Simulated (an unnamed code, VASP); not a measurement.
# MoSe2: VASP beside the unnamed code, part 3 of 3

Aim: how closely do two programs agree when they are given the same cell, functional and k mesh? The cell is taken from a series of runs on this material, whose earlier steps may have relaxed, scaled, displaced or heated it; both programs get it as it stands.

VASP 6.6.1 and the unnamed code.

So far: The starting structure; VASP: zone-centre phonons, PBEsol.

## (3) the unnamed code: zone-centre phonons, PBEsol

Level of this step: the unnamed code beside VASP: Kohn-Sham DFT, plane waves, PBEsol (unnamed code).

The unnamed code runs on its default PAW (the set named soft_2) files.

The same cell, functional and mesh now go to the unnamed code, which takes its cutoff from its data sets.

Input file input.yaml:

```yaml
crystal:
  lattice:
    - [3.2880002727, 0.0, 0.0]
    - [-1.6440001364, 2.8474917638, 0.0]
    - [0.0, 0.0, 12.9]
  atoms:
    - { symbol: Mo, position: [0.3333333333, 0.6666666667, 0.25] }
    - { symbol: Mo, position: [0.6666666667, 0.3333333333, 0.75] }
    - { symbol: Se, position: [0.3333333333, 0.6666666667, 0.6215878865] }
    - { symbol: Se, position: [0.6666666667, 0.3333333333, 0.1215878865] }
    - { symbol: Se, position: [0.3333333333, 0.6666666667, 0.8784121135] }
    - { symbol: Se, position: [0.6666666667, 0.3333333333, 0.3784121135] }
kpoints:
  mp_grid: { grid: [9, 9, 2] }
hamiltonian:
  xc: pbesol
scf:
  occupations: { method: fixed }
output:
  eigenvalues: true
phonons:
  method: dfpt
  dielectric: true
  rigid_motions: translations
```

On the command line:

```bash
$ dft run input.yaml --threads 4 --pin off --max-ram 16384MiB --backend cpu --events-out ev --progress --plain --runs-dir out
```

Numbers of over 12 decimals in the logs are rounded to 6 here.

What it wrote:

```text
Engine: dft, aarch64-unknown-linux-gnu
Pseudopotentials: kind: paw
Pseudopotential: Mo, paw, valence charge 14, recommended cutoff 420 eV (normal), Mo.paw
Pseudopotential: Se, paw, valence charge 16, recommended cutoff 420 eV (normal), Se.paw
Functional definition: PBEsol
  exchange = pbesol_x
  correlation = pbesol_c
Crystal: 6 atoms, lattice volume = 120.777 Å³
Basis set: ecut = 420 eV, 2395 PW (Γ), exchange–correlation on 48×48×180 points (8 copies of the dense FFT grid, shifted against one another)
Bands: 56, of which v1, the nominal top of the filled ones, is band 46 counted from 1 (45 counted from 0)
Symmetry: 24 space group operations
k-points: 50 of 162 (irreducible under 2 space group operations, time reversal used)
Non-local potential: Mo, projectors of the file, l = 0: 3, l = 1: 2, l = 2: 2, l = 3: 1
Non-local potential: Se, projectors of the file, l = 0: 2, l = 1: 2, l = 2: 3, l = 3: 1
PAW form: soft (Blöchl's): semilocal exchange-correlation on the pseudo side does not see the compensation charge
PAW frozen core: Mo, regenerated for the run's functional, and the local potential with it (the file was generated under x = pbe(κ = 0.804, μ = 0.219515), c = pbe(β = 0.066725))
PAW frozen core: Se, regenerated for the run's functional, and the local potential with it (the file was generated under x = pbe(κ = 0.804, μ = 0.219515), c = pbe(β = 0.066725))
PAW one-centre angular grid: Mo, 590 points (default); XC on 64 Gauss nodes
PAW one-centre angular grid: Se, 590 points (default); XC on 64 Gauss nodes
Initial density: superposition of atomic densities (neutral atoms: chi_scale 0, normalization atom), corrected by the library's trained network
Initial wavefunctions: pseudopotential atomic-orbital guess
Functional: x = pbesol(κ = 0.804, μ = 0.123457), c = pbesol(β = 0.046)
SCF iter   1: F=—  HF=-31496.065945 eV  |F-HF|=—  |Δ(HF+E_count)|=         —  Δρ=5.64e-3  dr2=2.18e-2  ethr=1.77e-3  ⟨swp⟩=4.9  Hψ=8522  notcnv=0  defer=312
preconditioner: auto → Resta (q_TF=auto, 2.607 Å⁻¹)  ε∞=6.5  [insulator: Δε(μ)=0.893 eV  Ē_g=8.651 eV  n_scr=40 (ndim 8)  ℏωp=20.3 eV  f_vac=0.042  ε∞_Penn≈6.5]
SCF iter   2: F=—  HF=-31496.069214 eV  |F-HF|=—  |Δ(HF+E_count)|=   3.27e-3  Δρ=3.00e-3  dr2=4.90e-3  ethr=2.37e-5  ⟨swp⟩=2.0  Hψ=4254  notcnv=0  defer=396
SCF iter   3: F=—  HF=-31496.070667 eV  |F-HF|=—  |Δ(HF+E_count)|=   1.45e-3  Δρ=1.61e-3  dr2=1.25e-3  ethr=5.33e-6  ⟨swp⟩=2.0  Hψ=3087  notcnv=0  defer=398
SCF iter   4: F=—  HF=-31496.071344 eV  |F-HF|=—  |Δ(HF+E_count)|=   6.77e-4  Δρ=2.58e-4  dr2=8.27e-5  ethr=1.36e-6  ⟨swp⟩=2.1  Hψ=3686  notcnv=0  defer=398
SCF iter   5: F=—  HF=-31496.071346 eV  |F-HF|=—  |Δ(HF+E_count)|=   2.35e-6  Δρ=8.94e-5  dr2=1.65e-5  ethr=8.99e-8  ⟨swp⟩=2.0  Hψ=4898  notcnv=0  defer=104
SCF iter   6: F=—  HF=-31496.071350 eV  |F-HF|=—  |Δ(HF+E_count)|=   4.40e-6  Δρ=1.96e-5  dr2=7.36e-7  ethr=1.80e-8  ⟨swp⟩=2.0  Hψ=3412  notcnv=0  defer=102
SCF iter   7: F=—  HF=-31496.071352 eV  |F-HF|=—  |Δ(HF+E_count)|=   1.71e-6  Δρ=4.53e-6  dr2=4.95e-8  ethr=8.00e-10  ⟨swp⟩=2.0  Hψ=4862  notcnv=0  defer=102
SCF iter   8: F=—  HF=-31496.071352 eV  |F-HF|=—  |Δ(HF+E_count)|=   3.81e-8  Δρ=1.34e-6  dr2=2.98e-9  ethr=5.38e-11  ⟨swp⟩=2.4  Hψ=4212  notcnv=0  defer=102
SCF iter   9: F=—  HF=-31496.071352 eV  |F-HF|=—  |Δ(HF+E_count)|=   2.20e-9  Δρ=2.78e-7  dr2=1.02e-10  ethr=3.23e-12  ⟨swp⟩=2.0  Hψ=3562  notcnv=0  defer=102
SCF iter  10: F=-31496.071352 eV  HF=-31496.071352 eV  |F-HF|=1.09e-11  |Δ(HF+E_count)|=  7.64e-11  Δρ=5.86e-8  dr2=4.92e-12  ethr=1.00e-12  ⟨swp⟩=12.9  Hψ=15059  notcnv=0
SCF 1 converged in 10 iterations: F = -31496.071352 eV  dr2 = 4.92e-12
  greatest PAW one-centre occupation: 1.000 electrons in one spin orbital (limit 2), on the Se atom at site 5 (counted from 0), in its partial waves of l = 2
NSCF: frozen V_eff on 4 k-points
DFPT response loops at Γ: preconditioner auto → Resta (q_TF=auto, 2.607 Å⁻¹)  ε∞=8.2 (no band partly filled); β = 1.00, the filter's whole step (`scf.mixing.beta` (0.50) is not read by the response loops at its default; to damp them type it under 1.00, their step now; it binds the ground state too); Broyden in place of MSR1
── the response to a field inside a basis, on 12×12×4 k-points: an SCF that follows is theirs, and a resumed run solves both again ──
Bands: 47, of which v1, the nominal top of the filled ones, is band 46 counted from 1 (45 counted from 0)
k-points: 84 of 576 (irreducible under 8 space group operations)
Initial density: handed on by an earlier stage of this run
Initial wavefunctions: pseudopotential atomic-orbital guess (no wavefunctions were taken with the density)
Eigensolver: Dense (84 Hₖ)
SCF iter   1: F=—  HF=-31495.817145 eV  |F-HF|=—  |Δ(HF+E_count)|=         —  Δρ=4.37e-4  dr2=1.07e-4  ethr=1.00e-1
preconditioner: auto → Resta (q_TF=auto, 2.607 Å⁻¹)  ε∞=10.0  [insulator: Δε(μ)=0.874 eV  Ē_g=6.776 eV  n_scr=40 (ndim 8)  ℏωp=20.3 eV  f_vac=0.040  ε∞_Penn≈10.0]
SCF iter   2: F=—  HF=-31495.817193 eV  |F-HF|=—  |Δ(HF+E_count)|=   4.82e-5  Δρ=2.58e-4  dr2=4.41e-5  ethr=1.16e-7
SCF iter   3: F=—  HF=-31495.817218 eV  |F-HF|=—  |Δ(HF+E_count)|=   2.55e-5  Δρ=5.27e-5  dr2=5.59e-6  ethr=4.79e-8
SCF iter   4: F=—  HF=-31495.817218 eV  |F-HF|=—  |Δ(HF+E_count)|=   4.14e-7  Δρ=2.22e-5  dr2=7.51e-7  ethr=6.08e-9
SCF iter   5: F=-31495.817218 eV  HF=-31495.817218 eV  |F-HF|=1.60e-8  |Δ(HF+E_count)|=   2.38e-7  Δρ=4.84e-6  dr2=6.83e-8  ethr=8.16e-10
SCF 1 converged in 5 iterations: F = -31495.817218 eV  dr2 = 6.83e-8
DFPT response loops at Γ: preconditioner auto → Resta (q_TF=auto, 2.607 Å⁻¹)  ε∞=8.3 (no band partly filled); β = 1.00, the filter's whole step (`scf.mixing.beta` (0.50) is not read by the response loops at its default; to damp them type it under 1.00, their step now; it binds the ground state too); Broyden in place of MSR1
WARN: field response: ε∞ stands inside a basis, on 12×12×4 points; the force constants stand on the 9×9×2 k-mesh, whose period is 12.94 times the interband length at k = (0.0000, 0.2222, 0.0000), direct gap 2.269 eV, under 14: take them and everything formed from them as unconverged, and compare with a denser kpoints.mp_grid
SCF converged after 10 iterations
Free energy (F): -31496.071352 eV
Harris-Foulkes:  -31496.071352 eV  (|F-HF|=1.09e-11)
Internal energy: -31496.071352 eV  (E = F + TS)
E sigma→0 (E₀):  -31496.071352 eV
Fermi energy:    12.365507 eV
--- Per-component energies (eV) ---
  E_band       = -1637.288999
  E_kinetic    = 1359.773983
  E_local      = -11844.630000  (includes V_loc(G=0)·N_el)
  E_nonlocal   = -2079.535757
  E_hartree    = 5599.893611
  E_xc         = -780.376213
  E_vxc        = -852.285041  (∫ρ·V_xc dr)
  E_paw        = -13759.797707  (= ΣΔE_a)
  E_vpaw       = 579.602907  (= ΣTr[D̂ρ^β])
  E_aug_tail   = -0.002289  (compensation charges beyond the density's cutoff)
  E_ewald      = -9995.849380
  E_core_change = 4.452400  (= ΣΔE_core)
  E_smearing   = -0.000000  (= −TS)
  E_closure    = 0.000000  (closes the sum)
  Σ components = -31496.071352   (vs F -31496.071352, Δ=0.00e0)
--- Band table (eV; the first three rows and the last of 50) ---
  k-point 0: bands = [... 42 lower, 10.8052, 11.2391, 11.5783, 12.3655, 14.8338, 14.8338, 14.9006, 14.9006, ... 6 higher]
  k-point 1: bands = [... 42 lower, 10.7815, 10.7815, 12.1849, 12.1849, 14.8522, 14.8522, 14.8522, 14.8522, ... 6 higher]
  k-point 2: bands = [... 42 lower, 10.7945, 11.2707, 11.7486, 12.0677, 14.4459, 14.4614, 14.5681, 14.7064, ... 6 higher]
  k-point 49: bands = [... 42 lower, 10.5070, 10.5070, 11.3664, 11.3664, 13.6502, 13.6502, 14.2470, 14.2470, ... 6 higher]
--- Phonons (Γ-DFPT): 4 representative perturbations + reference, on 50 of 162 k-points (Σ response iterations 13) ---
  k mesh reduced under 2 symmetry operations, with k and −k counted as one. Each operation leaves every solved perturbation unchanged. A smaller set is not considered because the run solves the response to a homogeneous field
  ASR residual: 5.302e-5 → 0.000e0 eV/Å²; symmetrization residual: 1.707e-5 eV/Å²
  ASR residual per site (eV/Å²): 5.30e-5 5.30e-5 2.90e-5 2.90e-5 2.90e-5 2.90e-5
  Γ frequencies (cm⁻¹): 0.00 0.00 0.00 25.42 25.42 39.02 166.73 166.73 168.13 168.13 240.20 242.47 284.23 284.23 284.38 284.38 348.29 351.34
  ε∞ (high-frequency dielectric tensor):
       16.741978     0.000000     0.000000
        0.000000    16.741978     0.000000
        0.000000     0.000000     8.119423
  ε⁰ (static dielectric tensor: ions relaxed, cell fixed):
       17.310546     0.000000    -0.000000
        0.000000    17.310546     0.000000
       -0.000000     0.000000     8.252287
  ε⁰ − ε∞ (ionic part):
        0.568568     0.000000    -0.000000
        0.000000     0.568568     0.000000
       -0.000000     0.000000     0.132864
  softest optical mode at Γ: 25.42 cm⁻¹; the repairs (sum rule, projections) moved no ω² at Γ by more than (1.10 cm⁻¹)²
  Born effective charges Z* (e; rows j = field, columns β = displacement):
    site 0:
        -1.83527   -0.00000    0.00000
        -0.00000   -1.83527   -0.00000
         0.00000   -0.00000   -1.08658
    site 1:
        -1.83527   -0.00000    0.00000
        -0.00000   -1.83527   -0.00000
         0.00000   -0.00000   -1.08658
    site 2:
         0.91764    0.00000   -0.00000
         0.00000    0.91764    0.00000
        -0.00000    0.00000    0.54329
    site 3:
         0.91764    0.00000    0.00000
         0.00000    0.91764    0.00000
         0.00000    0.00000    0.54329
    site 4:
         0.91764    0.00000   -0.00000
         0.00000    0.91764    0.00000
         0.00000    0.00000    0.54329
    site 5:
[...]
Z* charge neutrality: 3.607e-2 e pre-enforcement
  solved inside a basis spanned on kpoints, on 12×12×4 k-points, its susceptibility summed on 14×14×4: ε∞ is read to err by 9.4e-2, Z* by 2.8e-2 e (field_mesh: kpoints solves on kpoints); Z* is corrected for what the basis lacks
  optical modes at Γ without the LO–TO term, one row a degenerate level:
      ω (cm⁻¹)  modes    IR ((D/Å)²/amu)
[...]
optical modes at Γ + LO–TO along q̂ = [1.0000, 0.0000, 0.0000]:
      ω (cm⁻¹)  modes    IR ((D/Å)²/amu)
[...]
optical modes at Γ + LO–TO along q̂ = [0.0000, 1.0000, 0.0000]:
      ω (cm⁻¹)  modes    IR ((D/Å)²/amu)
[...]
optical modes at Γ + LO–TO along q̂ = [0.0000, 0.0000, 1.0000]:
      ω (cm⁻¹)  modes    IR ((D/Å)²/amu)
[...]
166.73      2             0.0000
        168.13      2             0.0000
        240.20      1             0.0000
        242.47      1             0.0000
        284.23      2             0.0000
        284.38      2             5.2075
        351.13      1             0.9127
        351.34      1             0.0000
```

Wall time 1.8 min (4 threads of Arm Neoverse V2, shared host); peak memory 1.7 GiB.

## (4) Comparison

Known differences besides the potentials themselves: fixed occupations in the unnamed code, narrow Gaussian smearing in VASP; VASP's response is taken on the typed mesh, the unnamed code refines its own for the field response alone; the data sets hold 92 valence electrons in the unnamed code (on its default PAW (the set named soft_2) files) and 52 in VASP; the cutoff is 420 eV in the unnamed code and 500 eV in VASP; the unnamed code makes its cores anew for this functional, VASP keeps those of its PBE data sets. Total energies have different zeros and are not compared.

Both answers:

```csv
quantity,unnamed code,VASP,difference
ε∞ xx,16.74,16.82,-0.45 %
ε∞ yy,16.74,16.82,-0.45 %
ε∞ zz,8.12,8.21,-1.15 %
Born charge of Mo1 (mean of the diagonal) (e),-1.59,-1.59,0.00
Born charge of Se3 (mean of the diagonal) (e),0.79,0.79,0.00
optical mode 1 to 2 (cm⁻¹),25.4,25.8,-0.4
optical mode 3 (cm⁻¹),39.0,39.2,-0.2
optical mode 4 to 5 (cm⁻¹),166.7,167.1,-0.20 %
optical mode 6 to 7 (cm⁻¹),168.1,168.7,-0.35 %
optical mode 8 (cm⁻¹),240.2,241.5,-0.52 %
optical mode 9 (cm⁻¹),242.5,243.5,-0.41 %
optical mode 10 to 11 (cm⁻¹),284.2,284.8,-0.21 %
optical mode 12 to 13 (cm⁻¹),284.4,285.0,-0.21 %
optical mode 14 (cm⁻¹),348.3,349.7,-0.39 %
optical mode 15 (cm⁻¹),351.3,353.0,-0.46 %
```

Modes are paired by rising frequency, not by their patterns, so a pair may set unlike modes beside each other; they are those without the splitting of longitudinal modes.

## (5) Results

| Item | Value |
| --- | --- |
| r.m.s. difference of the optical zone-centre modes, each program's sorted by frequency (zone-centre phonons, PBEsol) | 0.81 cm⁻¹ |
| difference in ε∞ zz (zone-centre phonons, PBEsol) | -1.1 % |

What this shows: The r.m.s. difference of the optical zone-centre modes, each program's sorted by frequency is 0.81 cm⁻¹ (zone-centre phonons, PBEsol). The data sets hold unlike numbers of valence electrons (92 in the unnamed code and 52 in VASP), so part of the differences may come from the potentials. Among the rows given in per cent, the largest difference of the zone-centre phonons, PBEsol pair is in ε∞ zz, -1.1 %. Such differences can come from data sets, numerical settings and the points named under the comparisons, not from the functional's error against experiment.

[Lines on the potential files, build, host, timing and source positions are cut from VASP's logs without a mark.]

[Logs are printed without paths, hosts, clocks, repeated set-up lines and the standing remarks that a program may print on its own settings, such as how far it seeks lower states.]

[Hosts, paths, dates, database ids (printed as entryN), source tags and the programs' standing remarks are cut or masked in the printed files.]

[VASP runs that did not converge can be left out without a line of their own.]
